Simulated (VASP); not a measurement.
# SnPt (P6_3/mmc) in VASP: further runs, part 2 of 2

VASP 6.6.1. The steps go on from the part before.

**3. Single point, PBEsol**

This run uses another cell than the first one, of 20.07 Å³/atom.

Input file INCAR:

```
SYSTEM = SnPt
PREC     = Accurate       ! precision mode
ENCUT    = 500            ! plane-wave cutoff, eV
EDIFF    = 1E-6           ! SCF threshold, eV
ISMEAR   = -1             ! smearing method
SIGMA    = 0.1            ! smearing width, eV
LREAL    = .False.        ! projectors in reciprocal space
LASPH    = .True.         ! aspherical terms in the spheres
NELM     = 120            ! most SCF steps
ALGO     = Normal         ! electronic algorithm
ISIF     = 2              ! what is computed and relaxed
LWAVE    = .False.        ! write WAVECAR
LCHARG   = .False.        ! write CHGCAR
GGA      = PS             ! functional
NBANDS   = 32             ! bands
GGA_COMPAT= .False.
```

Input file KPOINTS:

```
Automatic mesh
0
Gamma
  5 5 4
  0 0 0
```

Input file POSCAR:

```
SnPt
1.0
    4.1293392122      0.0000000000      0.0000000000
   -2.0646696061      3.5761126586      0.0000000000
    0.0000000000      0.0000000000      5.4368627121
Sn Pt
2 2
Direct
    0.3333333333      0.6666666667      0.2500000000
    0.6666666667      0.3333333333      0.7500000000
    0.0000000000      0.0000000000      0.0000000000
    0.0000000000      0.0000000000      0.5000000000
```

Potentials or basis: VASP PAW PBE potentials, release 64 (Sn_d, Pt).

Run with:

```bash
> cat potpaw_PBE.64/Sn_d/POTCAR potpaw_PBE.64/Pt/POTCAR > POTCAR
> mpirun -np 1 vasp_std > vasp.out
```

OUTCAR:

```text
SYSTEM = SnPt
   PREC = Accurate
   ENCUT = 500
   EDIFF = 1E-6
   ISMEAR = -1
   LREAL = .False.
   LASPH = .True.
   NELM = 120
   ISIF = 2
   GGA = PS

 ion  position               nearest neighbor table
   1  0.333  0.667  0.250-   3 2.74   4 2.74   3 2.74   4 2.74   3 2.74   4 2.74   2 3.62   2 3.62
                             2 3.62   2 3.62   2 3.62   2 3.62
   2  0.667  0.333  0.750-   3 2.74   4 2.74   3 2.74   4 2.74   3 2.74   4 2.74   1 3.62   1 3.62
                             1 3.62   1 3.62   1 3.62   1 3.62
   3  0.000  0.000  0.000-   4 2.72   4 2.72   1 2.74   2 2.74   1 2.74   2 2.74   2 2.74   1 2.74

   4  0.000  0.000  0.500-   3 2.72   3 2.72   1 2.74   2 2.74   1 2.74   2 2.74   2 2.74   1 2.74

  LATTYP: Found a hexagonal cell.
 ALAT       =     4.1293392122
 C/A-ratio  =     1.3166423083

  Lattice vectors:

 A1 = (   4.1293392122,   0.0000000000,   0.0000000000)
 A2 = (  -2.0646696061,   3.5761126586,   0.0000000000)
 A3 = (   0.0000000000,   0.0000000000,   5.4368627121)

Analysis of symmetry for initial positions (statically):
=====================================================================
 Subroutine PRICEL returns:
 Original cell was already a primitive cell.
[... 167 lines left out ...]

 val. band max:        9.4406609018   @ k =   0.2000   0.0000   0.2500
 cond. band min:       9.7002581343   @ k =   0.4000  -0.0000   0.2500
 fundamental gap:      0.2595972325
 Fermi energy:         9.6260805568

 k-point     1 :       0.0000    0.0000    0.0000
  band No.  band energies     occupation
      1     -11.8388      2.00000
      2     -11.8388      2.00000
      3     -11.7849      2.00000
      4     -11.7787      2.00000
      5     -11.7787      2.00000
      6     -11.7658      2.00000
[... 514 lines left out ...]
     31      18.5569      0.00000
     32      18.5569      0.00000

------------------------ aborting loop because EDIFF is reached ----------------------------------------

  FORCE on cell =-STRESS in cart. coord.  units (eV):
  Direction    XX          YY          ZZ          XY          YZ          ZX
  --------------------------------------------------------------------------------------
  -------------------------------------------------------------------------------------
  Total       -0.0087355     -0.0087355     -0.0561599      0.0000000      0.0000000      0.0000000
  in kB       -0.1743236     -0.1743236     -1.1207185      0.0000000      0.0000000      0.0000000
  external PRESSURE =      -0.4897886 kB  Pullay stress =       0.0000000 kB

 VOLUME and BASIS-vectors are now :
 -----------------------------------------------------------------------------
  energy-cutoff  :      500.00
  volume of cell :       80.29
      direct lattice vectors                 reciprocal lattice vectors
     4.129339212  0.000000000  0.000000000     0.242169497  0.139816624  0.000000000
    -2.064669606  3.576112659  0.000000000     0.000000000  0.279633249  0.000000000
     0.000000000  0.000000000  5.436862712     0.000000000  0.000000000  0.183929603

 POSITION                                       TOTAL-FORCE (eV/Angst)
 -----------------------------------------------------------------------------------
     -0.00000      2.38408      1.35922        -0.000000      0.000000      0.000000
      2.06467      1.19204      4.07765         0.000000      0.000000      0.000000
      0.00000      0.00000      0.00000         0.000000      0.000000      0.000000
      0.00000      0.00000      2.71843         0.000000      0.000000      0.000000
 -----------------------------------------------------------------------------------
    total drift:                               -0.000000      0.000000     -0.000000

  FREE ENERGIE OF THE ION-ELECTRON SYSTEM (eV)
  ---------------------------------------------------
  free  energy   TOTEN  =       -24.8381742699 eV

  energy  without entropy=      -24.7960897987  energy(sigma->0) =      -24.81713203
```

Run time: 50 s. Hardware: 1 thread of Intel Xeon 8481C, shared host; peak memory 0.19 GiB.

What came out:

- Free energy: -24.8382 eV
- Pressure: 0.0 GPa
- Band gap on the k mesh: zero (bands 24 and 25 overlap by 3.73 eV)

Stress tensor (GPa, compression positive):
```
-0.02  0.00  0.00
 0.00 -0.02  0.00
 0.00  0.00 -0.11
```

Caveat: the PAW data sets were made with another functional, which shifts forces and pressure a little; spin-orbit coupling is left out, which moves the levels of the heavy elements.

**4. Relaxation of cell and atoms, PBEsol**

Input file INCAR:

```
SYSTEM = SnPt
  PREC = Accurate
  ENCUT = 500
  EDIFF = 1E-7
  ISMEAR = -1
  SIGMA = 0.1
  LREAL = .FALSE.
  LASPH = .TRUE.
  NELM = 120
  ALGO = Normal
  ISIF = 3
  LWAVE = .FALSE.
  LCHARG = .FALSE.
  GGA = PS
  IBRION = 2
  NSW = 80
  EDIFFG = -0.01
  GGA_COMPAT = .FALSE.
  NELMIN = 4
```

Input file KPOINTS:

```
Automatic mesh
0
G
  5 5 4
  0 0 0
```

Input file POSCAR:

```
SnPt
1.0
    4.1014000000      0.0000000000      0.0000000000
   -2.0507000000      3.5519165900      0.0000000000
    0.0000000000      0.0000000000      5.4405000000
Sn Pt
2 2
Direct
    0.3333333333      0.6666666667      0.2500000000
    0.6666666667      0.3333333333      0.7500000000
    0.0000000000      0.0000000000      0.0000000000
    0.0000000000      0.0000000000      0.5000000000
```

Run with:

```bash
> cat potpaw_PBE.64/Sn_d/POTCAR potpaw_PBE.64/Pt/POTCAR > POTCAR
> mpirun -np 1 vasp_std > vasp.out
```

Run time: 98 s. Hardware: 1 thread of Intel Xeon (Emerald Rapids), shared host; peak memory 0.2 GiB.

The run converged. Its results:

| Quantity | Value |
| --- | --- |
| Free energy | -24.8376 eV |
| Relaxed volume | 20.07 Å³/atom |
| Relaxed cell | a = 4.130 Å, b = 4.130 Å, c = 5.435 Å, α = 90.00°, β = 90.00°, γ = 120.00° |
| Space group after relaxing (to 0.1 Å) | P6_3/mmc (No. 194) |
| Energy gained by relaxing | 1.8 meV/atom |
| Ionic steps | 5 |
| Pressure after relaxing | 0.0 GPa |
| Band gap on the k mesh | zero (bands 24 and 25 overlap by 3.73 eV) |

Step by step:
```
step  energy change (eV)  largest force (eV/Å)  pressure (GPa)  volume (Å³)
   1              0.0000                0.0000            1.81        79.26
   2              0.0067                0.0000           -2.76        81.86
   3             -0.0065                0.0000           -0.15        80.31
   4             -0.0073                0.0000            0.02        80.27
   5             -0.0073                0.0000           -0.01        80.28
```

Final structure:
```xyz
4
Lattice="4.1298 0.0000 0.0000 -2.0649 3.5765 0.0000 0.0000 0.0000 5.4350" Properties=species:S:1:pos:R:3 pbc="T T T"
Sn    0.0000    2.3844    1.3587
Sn    2.0649    1.1922    4.0762
Pt    0.0000    0.0000    0.0000
Pt    0.0000    0.0000    2.7175
```

Levels at points of the mesh, in eV from the Fermi level:
```csv
k point,band 22,band 23,band 24,band 25,band 26,band 27
"(0.00, 0.00, 0.00)",-1.87,1.30,1.72,1.72,3.70,4.78
"(0.00, 0.00, 0.50)",-3.34,0.99,0.99,4.03,4.03,4.03
```

Caveat: the PAW data sets were made with another functional, which shifts forces and pressure a little; spin-orbit coupling is left out, which moves the levels of the heavy elements.

**5. The runs side by side**

| task | level | potentials or basis | cell | gap on the mesh (eV) | pressure (GPa) | relaxed volume (Å³/atom) |
| --- | --- | --- | --- | --- | --- | --- |
| relaxation of cell and atoms | LDA | VASP PAW LDA potentials, release 64 (Sn_d, Pt) | relaxed from a = 4.101, b = 4.101, c = 5.441 Å, angles 90.0, 90.0, 120.0°, 4 atoms | none | 0.0 | 19.70 |
| single point | PBEsol | VASP PAW PBE potentials, release 64 (Sn_d, Pt) | a = 4.129, b = 4.129, c = 5.437 Å, angles 90.0, 90.0, 120.0°, 4 atoms | none | 0.0 | - |
| relaxation of cell and atoms | PBEsol | VASP PAW PBE potentials, release 64 (Sn_d, Pt) | relaxed from a = 4.101, b = 4.101, c = 5.441 Å, angles 90.0, 90.0, 120.0°, 4 atoms | none | 0.0 | 20.07 |

Alike in all rows: no spin polarisation; k mesh 5 × 5 × 4; cutoff (eV) 500; smearing fermi-dirac 0.1 eV.

Caveats: spin-orbit coupling is left out, which moves the levels of the heavy elements; the PAW data sets were made with another functional, which shifts forces and pressure a little (at least some runs).

Total energies depend on the potentials used, so only differences within one code and one set of settings carry meaning.

The gap in the log of VASP goes by the Fermi energy; the results here count the filled bands.